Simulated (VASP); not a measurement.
# ZnAg in VASP: notebook

ZnAg is run at these levels: PBEsol; tasks: single point, relaxation of cell and atoms.

Everything below comes from runs of VASP 6.6.1. Logs are shortened: lines on timing, memory, paths and dates and some standing lists are left out, and cuts for length are marked.

## 1. The cell of the first run

Symmetry: P4/mmm, No. 123, tetragonal system. Conventional cell: a = 3.081 Å, b = 3.081 Å, c = 2.971 Å, α = 90.00°, β = 90.00°, γ = 90.00°. Zn (site symmetry 4/mmm) has 8 Ag at 2.64 Å and 6 Zn at 2.97 to 3.08 Å within 3.5 Å. Within 3.5 Å of Ag (site symmetry 4/mmm) lie 8 Zn at 2.64 Å and 6 Ag at 2.97 to 3.08 Å.

## 2. Single point, PBEsol

File INCAR:

```
PREC = Accurate
ENCUT = 520
EDIFF = 1E-7
ISMEAR = 0
SIGMA = 0.1
LREAL = False
LASPH = True
NELM = 60
ALGO = Fast
ISIF = 2
LWAVE = False
LCHARG = False
GGA = PS
NBANDS = 18
```

File KPOINTS:

```
Automatic mesh
0
Gamma
  16 16 10
```

File POSCAR:

```
ZnAg
1.0
    2.1784491170     -2.1784499585      0.0000000000
    2.1784491170      2.1784499585      0.0000000000
    0.0000000000      0.0000000000      2.9708066916
Zn Ag
1 1
Direct
    0.5000000000      0.5000000000      0.5000000000
    0.0000000000      0.0000000000      0.0000000000
```

Potentials or basis: VASP PAW PBE potentials, release 64 (Zn, Ag).

Run with:

```console
$ cat potpaw_PBE.64/Zn/POTCAR potpaw_PBE.64/Ag/POTCAR > POTCAR
$ mpirun -np 1 vasp_std > vasp.out
```

OUTCAR:

```text
PREC = Accurate
   ENCUT = 520
   EDIFF = 1E-7
   ISMEAR = 0
   LREAL = False
   LASPH = True
   NELM = 60
   ISIF = 2
   GGA = PS

 ion  position               nearest neighbor table
   1  0.500  0.500  0.500-   2 2.64   2 2.64   2 2.64   2 2.64   2 2.64   2 2.64   2 2.64   2 2.64

   2  0.000  0.000  0.000-   1 2.64   1 2.64   1 2.64   1 2.64   1 2.64   1 2.64   1 2.64   1 2.64

  LATTYP: Found a simple tetragonal cell.
 ALAT       =     3.0807928812
 C/A-ratio  =     0.9642993885

  Lattice vectors:

 A1 = (   2.1784491170,  -2.1784499585,   0.0000000000)
 A2 = (   2.1784491170,   2.1784499585,   0.0000000000)
 A3 = (   0.0000000000,   0.0000000000,   2.9708066916)

Analysis of symmetry for initial positions (statically):
=====================================================================
 Subroutine PRICEL returns:
 Original cell was already a primitive cell.

 Routine SETGRP: Setting up the symmetry group for a
 simple tetragonal supercell.

 Subroutine GETGRP returns: Found 16 space group operations
 (whereof 16 operations were pure point group operations)
 out of a pool of 16 trial point group operations.

The static configuration has the point symmetry D_4h.

Analysis of symmetry for dynamics (positions and initial velocities):
=====================================================================
 Subroutine PRICEL returns:
 Original cell was already a primitive cell.

 Routine SETGRP: Setting up the symmetry group for a
 simple tetragonal supercell.

 Subroutine GETGRP returns: Found 16 space group operations
 (whereof 16 operations were pure point group operations)
 out of a pool of 16 trial point group operations.

The dynamic configuration has the point symmetry D_4h.

 Subroutine INISYM returns: Found 16 space group operations
 (whereof 16 operations are pure point group operations),
 and found     1 'primitive' translations

----------------------------------------------------------------------------------------

                                     Primitive cell

  volume of cell :      28.1968

  direct lattice vectors                    reciprocal lattice vectors
     2.178449117 -2.178449958  0.000000000     0.229521083 -0.229520994  0.000000000
     2.178449117  2.178449958  0.000000000     0.229521083  0.229520994  0.000000000
     0.000000000  0.000000000  2.970806692     0.000000000  0.000000000  0.336608909

  length of vectors
     3.080792881  3.080792881  2.970806692     0.324591765  0.324591765  0.336608909

  position of ions in fractional coordinates (direct lattice)
     0.500000000  0.500000000  0.500000000
     0.000000000  0.000000000  0.000000000

  ion indices of the primitive-cell ions
   primitive index   ion index
                 1           1
                 2           2

----------------------------------------------------------------------------------------

 KPOINTS: Automatic mesh

Automatic generation of k-mesh.
 Grid dimensions read from file:
 generate k-points for:   16   16   10

 Generating k-lattice:

  Cartesian coordinates                     Fractional coordinates (reciprocal lattice)
     0.014345068 -0.014345062  0.000000000     0.062500000  0.000000000  0.000000000
     0.014345068  0.014345062  0.000000000     0.000000000  0.062500000  0.000000000
     0.000000000  0.000000000  0.033660891     0.000000000  0.000000000  0.100000000

  Length of vectors
     0.020286985  0.020286985  0.033660891

  Shift w.r.t. Gamma in fractional coordinates (k-lattice)
     0.000000000  0.000000000  0.000000000

 Subroutine IBZKPT returns following result:
 ===========================================

 Found    270 irreducible k-points:

 Following reciprocal coordinates:
            Coordinates               Weight
  0.000000  0.000000  0.000000      1.000000
  0.062500 -0.000000  0.000000      4.000000
  0.125000 -0.000000  0.000000      4.000000
  0.187500 -0.000000  0.000000      4.000000
  0.250000 -0.000000  0.000000      4.000000
  0.312500 -0.000000  0.000000      4.000000
[... 16 lines left out ...]
  0.437500  0.125000  0.000000      8.000000
  0.500000  0.125000  0.000000      4.000000
 [... further k-points ...]
   k-points           NKPTS =    270   k-points in BZ     NKDIM =    270   number of bands    NBANDS=     18
   number of dos      NEDOS =    301   number of ions     NIONS =      2
   total plane-waves  NPLWV =  13824
   dimension x,y,z NGX =    24 NGY =   24 NGZ =   24
   dimension x,y,z NGXF=    48 NGYF=   48 NGZF=   48
   ions per type =               1   1
   NGX,Y,Z   is equivalent  to a cutoff of  12.95, 12.95, 13.43 a.u.
   NGXF,Y,Z  is equivalent  to a cutoff of  25.90, 25.90, 26.86 a.u.
 SYSTEM =  unknown system
   PREC   = accura    normal or accurate (medium, high low for compatibility)
   ISTART =      0    job   : 0-new  1-cont  2-samecut
   ICHARG =      2    charge: 1-file 2-atom 10-const
   ISPIN  =      1    spin polarized calculation?
[... 25 lines left out ...]
     AMIX_MAG =   1.60;   BMIX_MAG =  1.00
  volume/ion in A,a.u.               =      14.10        95.14
  Fermi-wavevector in a.u.,A,eV,Ry     =   1.529623  2.890568 31.834170  2.339746
  Thomas-Fermi vector in A             =   2.637218
   LORBIT       =      0    0 simple, 1 ext, 2 COOP (PROOUT), +10 PAW based schemes
   GGA     = PS    functional components
   LHFCALC =     F    Hartree Fock is set to
   AEXX    =    0.0000 exact exchange contribution
   IVDW    =     0    specifies the selected vdW correction
   LEPSILON=     F    determine dielectric tensor
   LRPA    =     F    only Hartree local field effects (RPA)
 non-spin polarized calculation
 RMM-DIIS sequential band-by-band and
 Gauss-broadening in eV      SIGMA  =   0.10
  energy-cutoff  :      520.00
  volume of cell :       28.20
 maximum number of plane-waves:       778
 NGX is ok and might be reduce to    24
   NGX = 11   NGY = 11   NGZ = 11

 number of electron      22.9999997 magnetization

 Free energy of the ion-electron system (eV)
  ---------------------------------------------------
  ext. energy  EPLUGINS =         0.00000000
  ---------------------------------------------------
  free energy    TOTEN  =        -4.96320788 eV

  energy without entropy =       -4.96209404  energy(sigma->0) =       -4.96265096

 E-fermi :   7.4914     XC(G=0): -12.8711

 val. band max:        7.4736625902   @ k =   0.5000   0.3750   0.3000
 cond. band min:       7.4975103076   @ k =   0.3750   0.2500   0.2000
 fundamental gap:      0.0238477174
 Fermi energy:         7.4914058726

 k-point     1 :       0.0000    0.0000    0.0000
  band No.  band energies     occupation
      1      -2.9286      2.00000
      2      -0.9497      2.00000
      3      -0.9416      2.00000
      4      -0.1605      2.00000
      5      -0.0821      2.00000
      6      -0.0821      2.00000
[... 10 lines left out ...]
     17      20.0739      0.00000
     18      27.0074      0.00000

 k-point     2 :       0.0625   -0.0000    0.0000
  band No.  band energies     occupation
      1      -2.8599      2.00000
      2      -0.9289      2.00000
      3      -0.9232      2.00000
      4      -0.1601      2.00000
      5      -0.0824      2.00000
      6      -0.0754      2.00000
[... 10 lines left out ...]
     17      20.0826      0.00000
     18      26.7674      0.00000

 k-point     3 :       0.1250   -0.0000    0.0000
  band No.  band energies     occupation
      1      -2.6564      2.00000
      2      -0.8774      2.00000
      3      -0.8612      2.00000
      4      -0.1585      2.00000
      5      -0.0829      2.00000
      6      -0.0564      2.00000
[... 10 lines left out ...]
     17      21.0721      0.00000
     18      26.2363      0.00000

 k-point     4 :       0.1875   -0.0000    0.0000
  band No.  band energies     occupation
      1      -2.3258      2.00000
      2      -0.8001      2.00000
      3      -0.7632      2.00000
      4      -0.1550      2.00000
      5      -0.0829      2.00000
      6      -0.0273      2.00000
[... 375 lines left out ...]
      4      -0.1468      2.00000
      5       0.0281      2.00000
      6       0.1257      2.00000
[... 10 lines left out ...]
     17      21.9750      0.00000
     18      22.7702      0.00000

 k-point    23 :       0.4375    0.1250    0.0000
  band No.  band energies     occupation
      1      -0.6597      2.00000
      2      -0.4254      2.00000
      3      -0.3157      2.00000
      4      -0.1321      2.00000
      5       0.0120      2.00000
      6       0.4505      2.00000
[... 10 lines left out ...]
     17      21.5064      0.00000
     18      22.2942      0.00000

 k-point    24 :       0.5000    0.1250    0.0000
  band No.  band energies     occupation
      1      -0.6034      2.00000
      2      -0.3912      2.00000
      3      -0.3156      2.00000
      4      -0.1243      2.00000
      5       0.0035      2.00000
      6       0.6605      2.00000
[... 10 lines left out ...]
     17      20.7228      0.00000
     18      22.4788      0.00000

 [... further k-points ...]

------------------------ aborting loop because EDIFF is reached ----------------------------------------

  FORCE on cell =-STRESS in cart. coord.  units (eV):
  Direction    XX          YY          ZZ          XY          YZ          ZX
  --------------------------------------------------------------------------------------
  -------------------------------------------------------------------------------------
  Total        1.7988195      1.7988209      1.7909543      0.0000000     -0.0000000      0.0000000
  in kB      102.2112698    102.2113488    101.7643589      0.0000000     -0.0000000      0.0000000
  external PRESSURE =     102.0623258 kB  Pullay stress =       0.0000000 kB

 VOLUME and BASIS-vectors are now :
 -----------------------------------------------------------------------------
  energy-cutoff  :      520.00
  volume of cell :       28.20
      direct lattice vectors                 reciprocal lattice vectors
     2.178449117 -2.178449958  0.000000000     0.229521083 -0.229520994  0.000000000
     2.178449117  2.178449958  0.000000000     0.229521083  0.229520994  0.000000000
     0.000000000  0.000000000  2.970806692     0.000000000  0.000000000  0.336608909

 POSITION                                       TOTAL-FORCE (eV/Angst)
 -----------------------------------------------------------------------------------
      2.17845      0.00000      1.48540         0.000000      0.000000      0.000000
      0.00000      0.00000      0.00000        -0.000000     -0.000000      0.000000
 -----------------------------------------------------------------------------------
    total drift:                                0.000000     -0.000000     -0.000000

  FREE ENERGIE OF THE ION-ELECTRON SYSTEM (eV)
  ---------------------------------------------------
  free  energy   TOTEN  =        -4.9632078766 eV

  energy  without entropy=       -4.9620940361  energy(sigma->0) =       -4.96265096
```

It took 35 s on 1 thread of Intel Xeon 6975P-C (Granite Rapids), shared host; peak memory 0.25 GiB.

Results:

| Property | Result |
| --- | --- |
| Free energy | -4.9632 eV |
| Pressure | 10.2 GPa |
| Band gap on the k mesh | zero (an odd number of electrons rules out a gap without spin polarisation) |

Levels at points of the mesh, in eV from the Fermi level:
| k point | band 10 | band 11 | band 12 | band 13 | band 14 | band 15 |
| --- | --- | --- | --- | --- | --- | --- |
| (0.00, 0.00, 0.00) | -4.53 | -4.53 | 5.14 | 5.14 | 6.33 | 11.28 |
| (0.50, 0.00, 0.00) | -5.44 | -4.72 | -2.87 | 10.93 | 11.14 | 11.64 |
| (0.50, 0.50, 0.00) | -4.23 | -2.21 | -2.21 | 1.71 | 2.32 | 12.07 |
| (0.00, 0.00, 0.50) | -5.29 | -4.80 | -2.43 | 11.08 | 11.27 | 11.27 |
| (0.50, 0.00, 0.50) | -4.11 | -2.02 | -1.93 | 2.05 | 2.76 | 11.19 |
| (0.50, 0.50, 0.50) | -4.04 | 2.07 | 4.17 | 4.28 | 4.28 | 4.87 |

Caveat: the cell stands under pressure; the PAW data sets were made with another functional, which shifts forces and pressure a little.

## 3. Single point, PBEsol

This run uses another cell than the first one, of 13.38 Å³/atom.

File INCAR:

```
SYSTEM = ZnAg
ALGO = Fast ; EDIFF = 1E-7
ENCUT = 520 ; GGA = PS
ISIF = 2 ; ISMEAR = 0
LASPH = .TRUE. ; LCHARG = .FALSE.
LREAL = .FALSE. ; LWAVE = .FALSE.
NBANDS = 18 ; NELM = 60
PREC = Accurate ; SIGMA = 0.1
```

File KPOINTS:

```
k-points
0
G
  14 14 14
  0 0 0
```

File POSCAR:

```
ZnAg
1.0
    2.1145823829     -2.1145823829      0.0000000000
    2.1145823829      2.1145823829      0.0000000000
    0.0000000000      0.0000000000      2.9912532793
Zn Ag
1 1
Direct
    0.5000000000      0.5000000000      0.5000000000
    0.0000000000      0.0000000000      0.0000000000
```

Potentials or basis: VASP PAW PBE potentials, release 64 (Zn, Ag).

Run with:

```console
$ cat potpaw_PBE.64/Zn/POTCAR potpaw_PBE.64/Ag/POTCAR > POTCAR
$ mpirun -np 1 vasp_std > vasp.out
```

Wall time 37 s (1 thread of Intel Xeon 6975P-C (Granite Rapids), shared host); peak memory 0.25 GiB.

The run converged. Its results:

```
Free energy            : -4.8254 eV
Pressure               : 20.2 GPa
Band gap on the k mesh : zero (an odd number of electrons rules out a gap without spin polarisation)
```

Levels at points of the mesh, in eV from the Fermi level:
| k point | band 8 | band 9 | band 10 | band 11 | band 12 | band 13 | band 14 | band 15 | band 16 | band 17 |
| --- | --- | --- | --- | --- | --- | --- | --- | --- | --- | --- |
| (0.00, 0.00, 0.00) | -6.05 | -4.68 | -4.68 | -4.67 | 5.61 | 5.62 | 5.62 | 12.14 | 12.14 | 12.55 |
| (0.50, 0.00, 0.00) | -5.84 | -5.83 | -5.70 | -4.93 | -2.78 | 11.35 | 11.81 | 11.82 | 12.49 | 12.49 |
| (0.50, 0.50, 0.00) | -4.85 | -4.85 | -4.27 | -2.28 | -2.28 | 2.20 | 2.81 | 11.80 | 13.95 | 13.95 |
| (0.00, 0.00, 0.50) | -5.83 | -5.83 | -5.71 | -4.93 | -2.78 | 11.36 | 11.82 | 11.82 | 12.49 | 12.49 |
| (0.50, 0.00, 0.50) | -4.85 | -4.85 | -4.27 | -2.29 | -2.29 | 2.20 | 2.81 | 11.81 | 13.95 | 13.95 |
| (0.50, 0.50, 0.50) | -7.28 | -4.23 | -4.23 | 2.24 | 4.31 | 4.31 | 4.31 | 5.32 | 5.32 | 5.33 |

Caveat: the cell stands under pressure; the PAW data sets were made with another functional, which shifts forces and pressure a little.

## 4. Single point, PBEsol

This run uses another cell than the first one, of 12.37 Å³/atom.

File INCAR:

```
SYSTEM = ZnAg
PREC = Accurate
ENCUT = 520
EDIFF = 1E-6
ISMEAR = 0
SIGMA = 0.1
LREAL = .False.
LASPH = .True.
NELM = 60
ALGO = Normal
ISIF = 2
LWAVE = .False.
LCHARG = .True.
GGA = PS
LELF = .True.
LVHAR = .True.
NBANDS = 18
```

File KPOINTS:

```
regular mesh
0
Gamma
  14 14 14
  0 0 0
```

File POSCAR:

```
ZnAg
1.0
    2.0605183855     -2.0605183855      0.0000000000
    2.0605183855      2.0605183855      0.0000000000
    0.0000000000      0.0000000000      2.9142829724
Zn Ag
1 1
Direct
    0.5000000000      0.5000000000      0.5000000000
    0.0000000000      0.0000000000      0.0000000000
```

Run with:

```console
$ cat potpaw_PBE.64/Zn/POTCAR potpaw_PBE.64/Ag/POTCAR > POTCAR
$ mpirun -np 1 vasp_std > vasp.out
```

Run time: 27 s. Hardware: 1 thread of Intel Xeon 6975P-C (Granite Rapids), shared host; peak memory 0.25 GiB.

It converged, with:

- Free energy: -4.4552 eV
- Pressure: 40.2 GPa
- Band gap on the k mesh: zero (an odd number of electrons rules out a gap without spin polarisation)

Levels at points of the mesh, in eV from the Fermi level:
```csv
k point,band 10,band 11,band 12,band 13,band 14,band 15
"(0.00, 0.00, 0.00)",-4.85,-4.85,5.77,5.77,5.77,12.72
"(0.50, 0.00, 0.00)",-5.94,-5.18,-2.84,11.55,12.54,12.55
"(0.50, 0.50, 0.00)",-4.43,-2.62,-2.62,2.65,3.17,12.32
"(0.00, 0.00, 0.50)",-5.95,-5.18,-2.84,11.55,12.55,12.55
"(0.50, 0.00, 0.50)",-4.43,-2.63,-2.62,2.65,3.17,12.32
"(0.50, 0.50, 0.50)",-4.38,2.52,4.46,4.46,4.46,5.67
```

Caveat: the cell stands under pressure; the PAW data sets were made with another functional, which shifts forces and pressure a little.

## 5. Relaxation of cell and atoms, PBEsol, target pressure 40 GPa, at which the enthalpy is minimised

This run uses another cell than the first one, of 12.35 Å³/atom.

File INCAR:

```
  ALGO = Fast
  EDIFF = 1E-6
  EDIFFG = -0.008
  ENCUT = 600
  GGA = PS
  IBRION = 2
  ISIF = 3
  ISMEAR = 0
  LASPH = True
  LCHARG = False
  LREAL = False
  LWAVE = False
  NELM = 100
  NSW = 70
  PREC = Accurate
  PSTRESS = 400.0
  SIGMA = 0.1
```

File KPOINTS:

```
k-points
0
Gamma
  14 14 14
```

File POSCAR:

```
ZnAg
1.0
    2.0589387321     -2.0589387321      0.0000000000
    2.0589387321      2.0589387321      0.0000000000
    0.0000000000      0.0000000000      2.9125406907
Zn Ag
1 1
Direct
    0.5000000000      0.5000000000      0.5000000000
    0.0000000000      0.0000000000      0.0000000000
```

Run with:

```console
$ cat potpaw_PBE.64/Zn/POTCAR potpaw_PBE.64/Ag/POTCAR > POTCAR
$ mpirun -np 1 vasp_std > vasp.out
```

Run time: 69 s. Hardware: 1 thread of Intel Xeon 6975P-C (Granite Rapids), shared host; peak memory 0.26 GiB.

It converged, with:

| Quantity | Value |
| --- | --- |
| Free energy | -4.4596 eV |
| Relaxed volume | 12.38 Å³/atom |
| Relaxed cell | a = 2.915 Å, b = 2.915 Å, c = 2.915 Å, α = 90.00°, β = 90.00°, γ = 90.00° |
| Space group after relaxing (to 0.1 Å) | Pm-3m (No. 221) |
| Energy change on relaxing (the run minimises the enthalpy) | -8.9 meV/atom |
| Ionic steps | 3 |
| Pressure after relaxing | 40.0 GPa |
| Band gap on the k mesh | zero (an odd number of electrons rules out a gap without spin polarisation) |

Step by step:
| step | energy change (eV) | largest force (eV/Å) | pressure (GPa) | volume (Å³) |
| --- | --- | --- | --- | --- |
| 1 | 0.0000 | 0.0000 | 40.85 | 24.69 |
| 2 | -0.0579 | 0.0000 | 38.11 | 24.93 |
| 3 | -0.0177 | 0.0000 | 39.95 | 24.76 |

Final structure:
```
Zn Ag
1.0
     2.06091   -2.06091    0.00000
     2.06091    2.06091    0.00000
     0.00000    0.00000    2.91525
Zn Ag
1 1
Cartesian
  2.0609 0.0000 1.4576
  0.0000 0.0000 0.0000
```

Levels at points of the mesh, in eV from the Fermi level:
| k point | band 10 | band 11 | band 12 | band 13 | band 14 | band 15 |
| --- | --- | --- | --- | --- | --- | --- |
| (0.00, 0.00, 0.00) | -4.85 | -4.85 | 5.76 | 5.77 | 5.77 | 12.71 |
| (0.50, 0.00, 0.00) | -5.94 | -5.18 | -2.84 | 11.55 | 12.53 | 12.54 |
| (0.50, 0.50, 0.00) | -4.43 | -2.62 | -2.62 | 2.64 | 3.17 | 12.31 |
| (0.00, 0.00, 0.50) | -5.94 | -5.18 | -2.84 | 11.55 | 12.54 | 12.54 |
| (0.50, 0.00, 0.50) | -4.43 | -2.62 | -2.62 | 2.64 | 3.16 | 12.32 |
| (0.50, 0.50, 0.50) | -4.38 | 2.52 | 4.46 | 4.46 | 4.46 | 5.67 |

Caveat: the cell is relaxed towards a set pressure, so the run minimises the enthalpy, not the energy; the PAW data sets were made with another functional, which shifts forces and pressure a little.

## 6. Summary

```tsv
task	cell	k mesh	cutoff (eV)	gap on the mesh (eV)	pressure (GPa)
single point	a = 3.081, b = 3.081, c = 2.971 Å, 2 atoms	16 × 16 × 10	520	none	10.2
single point	a = 2.990, b = 2.990, c = 2.991 Å, 2 atoms	14 × 14 × 14	520	none	20.2
single point	a = 2.914 Å, 2 atoms	14 × 14 × 14	520	none	40.2
relaxation of cell and atoms	relaxed to 40 GPa from a = 2.912, b = 2.912, c = 2.913 Å, 2 atoms	14 × 14 × 14	600	none	40.0
```

Alike in all rows: level PBEsol; potentials or basis VASP PAW PBE potentials, release 64 (Zn, Ag); no spin polarisation; smearing gaussian 0.1 eV.

Caveats: the PAW data sets were made with another functional, which shifts forces and pressure a little; the cell stands under pressure (at least some runs); the cell is relaxed towards a set pressure, so the run minimises the enthalpy, not the energy (at least some runs).

Total energies depend on the potentials used, so only differences within one code and one set of settings carry meaning.

The gap in the log of VASP goes by the Fermi energy; the results here count the filled bands.